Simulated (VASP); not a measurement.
# RbGeCl3 (P1) in VASP: notebook

The runs below take RbGeCl3 through single point, with LDA.

Everything below comes from runs of VASP 6.6.1. Logs are shortened: lines on timing, memory, paths and dates and some standing lists are left out, and cuts for length are marked.

**1. The cell of the first run**

The typed cell holds 20 atoms: a = 9.226 Å, b = 9.226 Å, c = 8.148 Å, α = 100.39°, β = 79.61°, γ = 79.77°.

**2. Single point, LDA**

The input, INCAR:

```
  ALGO = Normal
  EDIFF = 1E-6
  ENCUT = 520
  GGA = CA
  ISIF = 2
  ISMEAR = -1
  LASPH = True
  LCHARG = False
  LREAL = Auto
  LWAVE = False
  NBANDS = 104
  NELM = 100
  PREC = Accurate
  SIGMA = 0.05
```

The input, KPOINTS:

```
k-points
0
Gamma
  1 1 1
```

The input, POSCAR:

```
RbGeCl3
1.0
   -5.9160000000     -7.0798200000      0.0000000000
    5.9160000000     -7.0798200000      0.0000000000
   -2.2922640000      0.0000000000      7.8186650000
Rb Ge Cl
4 4 12
Direct
    0.7418207106      0.4131239066      0.3035556582
    0.2270287976      0.5887264052      0.6932897112
    0.2615479339      0.8868145951      0.3587185280
    0.6314913348      0.0646563074      0.5978386336
    0.7142980760      0.6198742617      0.8658639295
    0.3454559155      0.3081341475      0.1251620321
    0.1742156052      0.1546628126      0.9377304182
    0.8774564805      0.9407535870      0.1032017614
    1.0141206662      0.3728778733      1.0098782848
    0.0635781006      0.7138145450      0.0538327195
    0.6064714471      0.4436541211      0.7150453434
    0.2050988111      0.2603085016      0.3584755198
    0.3926579383      0.5323655793      0.3029801123
    0.8081251517      0.6825483400      0.5904588571
    0.5105291056      0.7946876937      0.8282999719
    0.5675056247      0.1292211282      0.1269526191
    0.0678590820      0.9861507657      0.7583391794
    0.6889063822      0.8170076099      0.2563609005
    0.8964272007      0.1060982872      0.3505329874
    0.2833710300      0.2258227066      0.6957070037
```

Potentials or basis: VASP PAW LDA potentials, release 64 (Rb_sv, Ge_d, Cl).

On the command line:

```sh
cat potpaw_LDA.64/Rb_sv/POTCAR potpaw_LDA.64/Ge_d/POTCAR potpaw_LDA.64/Cl/POTCAR > POTCAR
mpirun -np 1 vasp_gam > vasp.out
```

OUTCAR:

```text
EDIFF = 1E-6
   ENCUT = 520
   GGA = CA
   ISIF = 2
   ISMEAR = -1
   LASPH = True
   LREAL = Auto
   NELM = 100
   PREC = Accurate

 ion  position               nearest neighbor table
   1  0.742  0.413  0.304-   9 3.06  19 3.06  13 3.21  11 3.30  14 3.31  16 3.53  18 3.77   8 4.24
                             4 4.49   2 5.02   3 5.53
   2  0.227  0.589  0.693-  10 2.97  13 3.18  20 3.30  11 3.57  17 3.60  15 3.70  12 3.75   9 3.99
                            14 4.08   3 4.22   1 5.02   4 5.39   3 5.71
   3  0.262  0.887  0.359-  13 3.20  17 3.30  12 3.39  19 3.63  10 3.65  18 3.79  20 3.83   2 4.22
                             4 4.62   1 5.53   4 5.63   2 5.71
   4  0.631  0.065  0.598-  19 3.00  18 3.16  20 3.18  11 3.41  15 3.59  14 3.60   8 4.10  16 4.12
                            16 4.16   1 4.49   3 4.62   2 5.39   3 5.63
   5  0.714  0.620  0.866-  11 2.33  15 2.35  14 2.46
   6  0.345  0.308  0.125-  12 2.26  16 2.40  13 2.46   7 2.78
   7  0.174  0.155  0.938-   9 2.19  20 2.31  17 2.40   6 2.78
   8  0.877  0.941  0.103-  19 2.35  10 2.38  18 2.51   4 4.10   1 4.24
   9  0.014  0.373  0.010-   7 2.19   1 3.06   2 3.99
  10  0.064  0.714  0.054-   8 2.38   2 2.97   3 3.65
  11  0.606  0.444  0.715-   5 2.33   1 3.30   4 3.41   2 3.57
  12  0.205  0.260  0.358-   6 2.26   3 3.39   2 3.75
  13  0.393  0.532  0.303-   6 2.46   2 3.18   3 3.20   1 3.21
  14  0.808  0.683  0.590-   5 2.46   1 3.31   4 3.60   2 4.08
  15  0.511  0.795  0.828-   5 2.35   4 3.59   2 3.70
  16  0.568  0.129  0.127-   6 2.40   1 3.53   4 4.12   4 4.16
  17  0.068  0.986  0.758-   7 2.40   3 3.30   2 3.60
  18  0.689  0.817  0.256-   8 2.51   4 3.16   1 3.77   3 3.79
  19  0.896  0.106  0.351-   8 2.35   4 3.00   1 3.06   3 3.63
  20  0.283  0.226  0.696-   7 2.31   4 3.18   2 3.30   3 3.83

  LATTYP: Found a base centered monoclinic cell.
 ALAT       =    11.8320000000
 B/A-ratio  =     1.1967241379
 C/A-ratio  =     0.6886207084
 COS(beta)  =    -0.2813367033

  Lattice vectors:

 A1 = (   5.9160000000,  -7.0798200000,   0.0000000000)
 A2 = (   5.9160000000,   7.0798200000,   0.0000000000)
 A3 = (  -2.2922640000,   0.0000000000,   7.8186650000)

Analysis of symmetry for initial positions (statically):
=====================================================================
 Subroutine PRICEL returns:
 Original cell was already a primitive cell.

 Routine SETGRP: Setting up the symmetry group for a
 base centered monoclinic supercell.

 Subroutine GETGRP returns: Found  1 space group operations
 (whereof  1 operations were pure point group operations)
 out of a pool of  4 trial point group operations.

The static configuration has the point symmetry C_1 .

Analysis of symmetry for dynamics (positions and initial velocities):
=====================================================================
 Subroutine PRICEL returns:
 Original cell was already a primitive cell.

 Routine SETGRP: Setting up the symmetry group for a
 base centered monoclinic supercell.

 Subroutine GETGRP returns: Found  1 space group operations
 (whereof  1 operations were pure point group operations)
 out of a pool of  4 trial point group operations.

The dynamic configuration has the point symmetry C_1 .

 Subroutine INISYM returns: Found  1 space group operations
 (whereof  1 operations are pure point group operations),
 and found     1 'primitive' translations

----------------------------------------------------------------------------------------

                                     Primitive cell

  volume of cell :     654.9573

  direct lattice vectors                    reciprocal lattice vectors
    -5.916000000 -7.079820000  0.000000000    -0.084516565 -0.070623264 -0.024778435
     5.916000000 -7.079820000  0.000000000     0.084516565 -0.070623264  0.024778435
    -2.292264000  0.000000000  7.818665000     0.000000000  0.000000000  0.127899072

  length of vectors
     9.226207630  9.226207630  8.147760222     0.112892277  0.112892277  0.127899072

  position of ions in fractional coordinates (direct lattice)
     0.741820711  0.413123907  0.303555658
     0.227028798  0.588726405  0.693289711
     0.261547934  0.886814595  0.358718528
     0.631491335  0.064656307  0.597838634
     0.714298076  0.619874262  0.865863930
     0.345455915  0.308134147  0.125162032
[... 12 lines left out ...]
     0.896427201  0.106098287  0.350532987
     0.283371030  0.225822707  0.695707004

  ion indices of the primitive-cell ions
   primitive index   ion index
                 1           1
                 2           2
                 3           3
                 4           4
                 5           5
                 6           6
[... 12 lines left out ...]
                19          19
                20          20

----------------------------------------------------------------------------------------

 KPOINTS: k-points

Automatic generation of k-mesh.
 Grid dimensions read from file:
[... 25 lines left out ...]
   total plane-waves  NPLWV = 313600
   dimension x,y,z NGX =    70 NGY =   70 NGZ =   64
   dimension x,y,z NGXF=   140 NGYF=  140 NGZF=  128
   ions per type =               4   4  12
   NGX,Y,Z   is equivalent  to a cutoff of  12.61, 12.61, 13.06 a.u.
   NGXF,Y,Z  is equivalent  to a cutoff of  25.23, 25.23, 26.12 a.u.
 SYSTEM =  unknown system
   PREC   = accura    normal or accurate (medium, high low for compatibility)
   ISTART =      0    job   : 0-new  1-cont  2-samecut
   ICHARG =      2    charge: 1-file 2-atom 10-const
   ISPIN  =      1    spin polarized calculation?
   LNONCOLLINEAR =      F non collinear calculations
   LSORBIT =      F    spin-orbit coupling
   LASPH  =      T    aspherical Exc in radial PAW
   ENCUT  =  520.0 eV  38.22 Ry    6.18 a.u.  17.15 17.15 15.15*2*pi/ulx,y,z
   NELM   =    100;   NELMIN=  2; NELMDL= -5     # of ELM steps
   EDIFF  = 0.1E-05   stopping-criterion for ELM
   LREAL  =      T    real-space projection
   EDIFFG = 0.1E-04   stopping-criterion for IOM
   NSW    =      0    number of steps for IOM
[... 5 lines left out ...]
   TEBEG  =    0.0;   TEEND  =   0.0 temperature during run
   PSTRESS=    0.0 pullay stress
   NELECT =     176.0000    total number of electrons
   NUPDOWN=      -1.0000    fix difference up-down
   EMIN   =  10.00;   EMAX   =-10.00  energy-range for DOS
   EFERMI =   0.00;   METHOD = LEGACY
   ISMEAR =    -1;   SIGMA  =   0.05  broadening in eV -4-tet -1-fermi 0-gaus
   EFERMI_NEDOS =   21; number of points for ismear=-14 and -15
   IALGO  =     38    algorithm
   IMIX   =      4    mixing-type and parameters
     AMIX     =   0.40;   BMIX     =  1.00
     AMIX_MAG =   1.60;   BMIX_MAG =  1.00
  volume/ion in A,a.u.               =      32.75       220.99
  Fermi-wavevector in a.u.,A,eV,Ry     =   1.056432  1.996366 15.184752  1.116048
  Thomas-Fermi vector in A             =   2.191667
   LORBIT       =      0    0 simple, 1 ext, 2 COOP (PROOUT), +10 PAW based schemes
   GGA     = CA    functional components
   LHFCALC =     F    Hartree Fock is set to
   AEXX    =    0.0000 exact exchange contribution
   IVDW    =     0    specifies the selected vdW correction
   LEPSILON=     F    determine dielectric tensor
   LRPA    =     F    only Hartree local field effects (RPA)
 non-spin polarized calculation
  energy-cutoff  :      520.00
  volume of cell :      654.96
 maximum number of plane-waves:      8813
 NGX is ok and might be reduce to    70
   NGX = 35   NGY = 35   NGZ = 31

 number of electron     176.0000016 magnetization

 Free energy of the ion-electron system (eV)
  ---------------------------------------------------
  ext. energy  EPLUGINS =         0.00000000
  ---------------------------------------------------
  free energy    TOTEN  =       -75.74689180 eV

  energy without entropy =      -75.74689180  energy(sigma->0) =      -75.74689180

 E-fermi :   0.6685     XC(G=0):  -8.0100

 val. band max:       -0.5748321221   @ k =   0.0000   0.0000   0.0000
 cond. band min:       2.3871627936   @ k =   0.0000   0.0000   0.0000
 fundamental gap:      2.9619949157
 Fermi energy:         0.6685202625

 k-point     1 :       0.0000    0.0000    0.0000
  band No.  band energies     occupation
      1     -25.9381      2.00000
      2     -25.5597      2.00000
      3     -25.4545      2.00000
      4     -25.3347      2.00000
      5     -24.3941      2.00000
      6     -24.3835      2.00000
[... 92 lines left out ...]
     99       4.9120      0.00000
    100       5.0100      0.00000
 [bands above 100 left out]

------------------------ aborting loop because EDIFF is reached ----------------------------------------

  FORCE on cell =-STRESS in cart. coord.  units (eV):
  Direction    XX          YY          ZZ          XY          YZ          ZX
  --------------------------------------------------------------------------------------
  -------------------------------------------------------------------------------------
  Total       -3.0344164     -4.4039535     -3.1982956      0.7063213      2.2158448      2.2634333
  in kB       -7.4228858    -10.7730909     -7.8237723      1.7278257      5.4204698      5.5368823
  external PRESSURE =      -8.6732496 kB  Pullay stress =       0.0000000 kB

 VOLUME and BASIS-vectors are now :
 -----------------------------------------------------------------------------
  energy-cutoff  :      520.00
  volume of cell :      654.96
      direct lattice vectors                 reciprocal lattice vectors
    -5.916000000 -7.079820000  0.000000000    -0.084516565 -0.070623264 -0.024778435
     5.916000000 -7.079820000  0.000000000     0.084516565 -0.070623264  0.024778435
    -2.292264000  0.000000000  7.818665000     0.000000000  0.000000000  0.127899072

 POSITION                                       TOTAL-FORCE (eV/Angst)
 -----------------------------------------------------------------------------------
     -2.64040     -8.17680      2.37340         0.371121     -0.165411      0.247784
      0.55060     -5.77540      5.42060        -0.174321      0.001280     -0.176044
      2.87680     -8.13020      2.80470         0.235673     -0.140544     -0.164511
     -4.72380     -4.92860      4.67430        -0.230158      0.253757      0.337673
     -2.54340     -9.44570      6.76990         1.250649     -0.204856     -1.395320
     -0.50770     -4.62730      0.97860        -0.504672     -0.184888      0.332035
[... 12 lines left out ...]
     -5.47910     -7.09770      2.74070        -0.630273     -0.109573     -0.115204
     -1.93520     -3.60500      5.43950        -0.207231     -0.055350     -0.103948
 -----------------------------------------------------------------------------------
    total drift:                               -0.004555      0.001183     -0.002945

  FREE ENERGIE OF THE ION-ELECTRON SYSTEM (eV)
  ---------------------------------------------------
  free  energy   TOTEN  =       -75.7468918012 eV

  energy  without entropy=      -75.7468918011  energy(sigma->0) =      -75.74689180
```

Wall time 66 s (1 thread of AMD EPYC 7R13 (Zen 3), shared host); peak memory 0.43 GiB.

What came out:

| Quantity | Value |
| --- | --- |
| Free energy | -75.7469 eV |
| Pressure | -0.9 GPa |
| Largest force | 1.885 eV/Å |
| Band gap on the k mesh | 2.96 eV |

Forces on the atoms (eV/Å):
```
Rb   0.371 -0.165  0.248
Rb  -0.174  0.001 -0.176
Rb   0.236 -0.141 -0.165
Rb  -0.230  0.254  0.338
Ge   1.251 -0.205 -1.395
Ge  -0.505 -0.185  0.332
Ge  -0.925  0.059 -0.455
Ge  -0.008  0.938 -0.077
Cl   0.943  0.064  0.156
Cl   0.412 -0.316  0.667
Cl  -0.455  0.490  0.077
Cl  -0.129 -0.038 -0.098
Cl  -0.120 -0.001 -0.297
Cl  -0.907 -0.319  0.339
Cl   0.359  0.182  0.913
Cl   0.769 -0.201  0.023
Cl   0.052  0.080  0.053
Cl  -0.102 -0.332 -0.264
Cl  -0.630 -0.110 -0.115
Cl  -0.207 -0.055 -0.104
```

Stress tensor (GPa, compression positive):
```
-0.74  0.17  0.55
 0.17 -1.08  0.54
 0.55  0.54 -0.78
```

Caveat: the k points lie up to 0.80 Å⁻¹ apart; forces of over 1 eV/Å act on the atoms, so gaps and moduli don't describe the material at rest. A k mesh can miss the band edges.

**3. Single point, LDA**

The input, INCAR:

```
SYSTEM = RbGeCl3
PREC     = Accurate       ! precision mode
ENCUT    = 520            ! plane-wave cutoff, eV
EDIFF    = 1E-6           ! SCF threshold, eV
ISMEAR   = -1             ! smearing method
SIGMA    = 0.05           ! smearing width, eV
LREAL    = Auto         
LASPH    = .True.         ! aspherical terms in the spheres
NELM     = 100            ! most SCF steps
ALGO     = Normal         ! electronic algorithm
ISIF     = 2              ! what is computed and relaxed
LWAVE    = .False.        ! write WAVECAR
LCHARG   = .True.         ! write CHGCAR
GGA      = CA             ! functional
LELF     = .True.         ! ELF
LVHAR    = .True.       
NBANDS   = 104            ! bands
```

The input, KPOINTS:

```
Automatic mesh
0
Gamma
  1 1 1
  0 0 0
```

The input, POSCAR:

```
RbGeCl3
1.0
   -5.9160000000     -7.0798200000      0.0000000000
    5.9160000000     -7.0798200000      0.0000000000
   -2.2922640000      0.0000000000      7.8186650000
Rb Ge Cl
4 4 12
Direct
    0.7223896242      0.4327809875      0.2637023072
    0.2559167389      0.5337926039      0.7319024411
    0.2925025041      0.8940672110      0.3703573436
    0.6823966341      0.0530034184      0.6723526331
    0.6875794948      0.6708307473      0.8567575155
    0.3338703087      0.3446215174      0.0923559201
    0.1598321902      0.1386358499      0.9481030329
    0.8322778864      0.8585278120      0.1112849828
    0.9988201531      0.3680225067      0.9811265734
    0.0699093192      0.7455210166      0.1055806842
    0.6191529003      0.4819485402      0.6569919545
    0.2401625746      0.3031986973      0.3398917846
    0.3877764548      0.5710614818      0.2359737884
    0.8718686165      0.6887077824      0.6260275891
    0.5048395018      0.8240360911      0.7406507377
    0.5592839734      0.1764268215      0.0585521953
   -0.0269299370      1.0202179020      0.8334670944
    0.7025976217      0.7601514312      0.3123934841
    0.8565353805      0.0767793083      0.3222417126
    0.3010353101      0.1662647060      0.6772767474
```

Potentials or basis: VASP PAW LDA potentials, release 64 (Rb_sv, Ge_d, Cl).

On the command line:

```sh
cat potpaw_LDA.64/Rb_sv/POTCAR potpaw_LDA.64/Ge_d/POTCAR potpaw_LDA.64/Cl/POTCAR > POTCAR
mpirun -np 1 vasp_gam > vasp.out
```

Run time: 77 s. Hardware: 1 thread of AMD EPYC 7R13 (Zen 3), shared host; peak memory 0.43 GiB.

It converged, with:

```
Free energy            : -75.8782 eV
Pressure               : -0.6 GPa
Largest force          : 1.843 eV/Å
Band gap on the k mesh : 2.92 eV
```

Forces on the atoms (eV/Å):
```
Rb  -0.365  0.507  0.130
Rb   0.080  0.168 -0.038
Rb   0.491 -0.284  0.244
Rb  -0.014 -0.311 -0.268
Ge   0.568  0.152 -1.747
Ge   0.084 -0.432 -0.495
Ge   0.554  0.486 -0.794
Ge   0.838 -0.852  0.029
Cl  -0.055 -0.305 -0.129
Cl  -0.477 -0.105 -0.030
Cl  -0.527  0.376  0.484
Cl  -0.189  0.787  0.858
Cl  -0.417  0.076 -0.374
Cl  -0.110  0.141  0.803
Cl  -0.108  0.145  0.860
Cl  -0.003 -0.211  0.236
Cl  -0.596 -0.670  0.127
Cl   0.316 -0.064  0.320
Cl  -0.110  0.279 -0.604
Cl   0.040  0.116  0.389
```

Stress tensor (GPa, compression positive):
```
-0.49 -0.64  0.32
-0.64 -0.62  0.64
 0.32  0.64 -0.80
```

Levels at points of the mesh, in eV from the valence-band top:
| k point | band 84 | band 85 | band 86 | band 87 | band 88 | band 89 | band 90 | band 91 | band 92 | band 93 |
| --- | --- | --- | --- | --- | --- | --- | --- | --- | --- | --- |
| (0.00, 0.00, 0.00) | -0.90 | -0.70 | -0.61 | -0.25 | 0.00 | 2.92 | 3.15 | 3.33 | 3.90 | 4.18 |

Caveat: the k points lie up to 0.80 Å⁻¹ apart; forces of over 1 eV/Å act on the atoms, so gaps and moduli don't describe the material at rest. A k mesh can miss the band edges.

**4. Single point, LDA**

The input, INCAR:

```
PREC     = Accurate       # precision mode
ENCUT    = 520            # plane-wave cutoff, eV
EDIFF    = 1E-6           # SCF threshold, eV
ISMEAR   = -1             # smearing method
SIGMA    = 0.05           # smearing width, eV
LREAL    = Auto         
LASPH    = T              # aspherical terms in the spheres
NELM     = 100            # most SCF steps
ALGO     = Normal         # electronic algorithm
ISIF     = 2              # what is computed and relaxed
LWAVE    = F              # write WAVECAR
LCHARG   = T              # write CHGCAR
LELF     = T              # ELF
LVHAR    = T            
NBANDS   = 104            # bands
```

The input, KPOINTS:

```
Automatic mesh
0
Gamma
  1 1 1
```

The input, POSCAR:

```
RbGeCl3
1.0
   -5.9160000000     -7.0798200000      0.0000000000
    5.9160000000     -7.0798200000      0.0000000000
   -2.2922640000      0.0000000000      7.8186650000
Rb Ge Cl
4 4 12
Direct
    0.7404187725      0.4575212881      0.2897041886
    0.2088754018      0.5293495813      0.7046855186
    0.2690139792      0.9639269713      0.4030099768
    0.7911113882      0.0542349624      0.6547409308
    0.6191289661      0.5983737388      0.8763004938
    0.3499915948      0.3514810415      0.0697177843
    0.1377442551      0.1740150834      0.9361828394
    0.8418809951      0.8889680943      0.1029843330
    0.9036173756      0.2799437884      0.8683323816
    0.0212391749      0.7288222673      0.1726509577
    0.6038572870      0.3947415474      0.6567617362
    0.2524599998      0.3128933566      0.3316039247
    0.3888899996      0.5817702714      0.2182469769
    0.8329700824      0.6563615673      0.7078957853
    0.4485718460      0.7221217592      0.7685071556
    0.5790644472      0.2056023946      0.0827123300
    0.1177285953      0.9307020145      0.7717046324
    0.6475789904      0.8818101748      0.3404545405
    0.9539198048      0.0777589667      0.2759422485
    0.3323678344      0.1890296023      0.7098270613
```

On the command line:

```sh
cat potpaw_LDA.64/Rb_sv/POTCAR potpaw_LDA.64/Ge_d/POTCAR potpaw_LDA.64/Cl/POTCAR > POTCAR
mpirun -np 1 vasp_gam > vasp.out
```

It took 79 s on 1 thread of AMD EPYC 7R13 (Zen 3), shared host; peak memory 0.43 GiB.

The run converged. Its results:

```yaml
Free_energy: -76.1169 eV
Pressure: -1.1 GPa
Largest_force: 1.306 eV/Å
Band_gap_on_the_k_mesh: 3.08 eV
```

Forces in eV/Å, atoms in the order of the input:
```
Rb   0.072  0.023  0.038
Rb   0.130  0.077 -0.049
Rb  -0.124 -0.012 -0.219
Rb   0.023  0.568 -0.202
Ge  -0.983 -0.029 -0.401
Ge  -0.327 -0.597  0.702
Ge  -0.041  0.956 -0.628
Ge   0.254 -0.495  0.730
Cl  -0.390 -1.048  0.500
Cl  -0.590  0.449 -0.252
Cl  -0.516  0.075  0.195
Cl   0.049  0.632  0.345
Cl   0.018 -0.192 -0.154
Cl   0.089 -0.046  0.080
Cl   1.229 -0.433  0.093
Cl   0.163 -0.007 -0.368
Cl   0.302 -0.203  0.389
Cl  -0.150 -0.149 -0.367
Cl   0.521  0.173 -0.342
Cl   0.271  0.257 -0.091
```

Stress tensor (GPa, compression positive):
```
-0.65 -0.54  0.00
-0.54 -1.04  0.35
 0.00  0.35 -1.53
```

Levels at points of the mesh, in eV from the valence-band top:
```csv
k point,band 85,band 86,band 87,band 88,band 89,band 90,band 91,band 92
"(0.00, 0.00, 0.00)",-0.58,-0.41,-0.18,0.00,3.08,3.33,3.66,4.05
```

Caveat: the k points lie up to 0.80 Å⁻¹ apart; forces of over 1 eV/Å act on the atoms, so gaps and moduli don't describe the material at rest. A k mesh can miss the band edges.
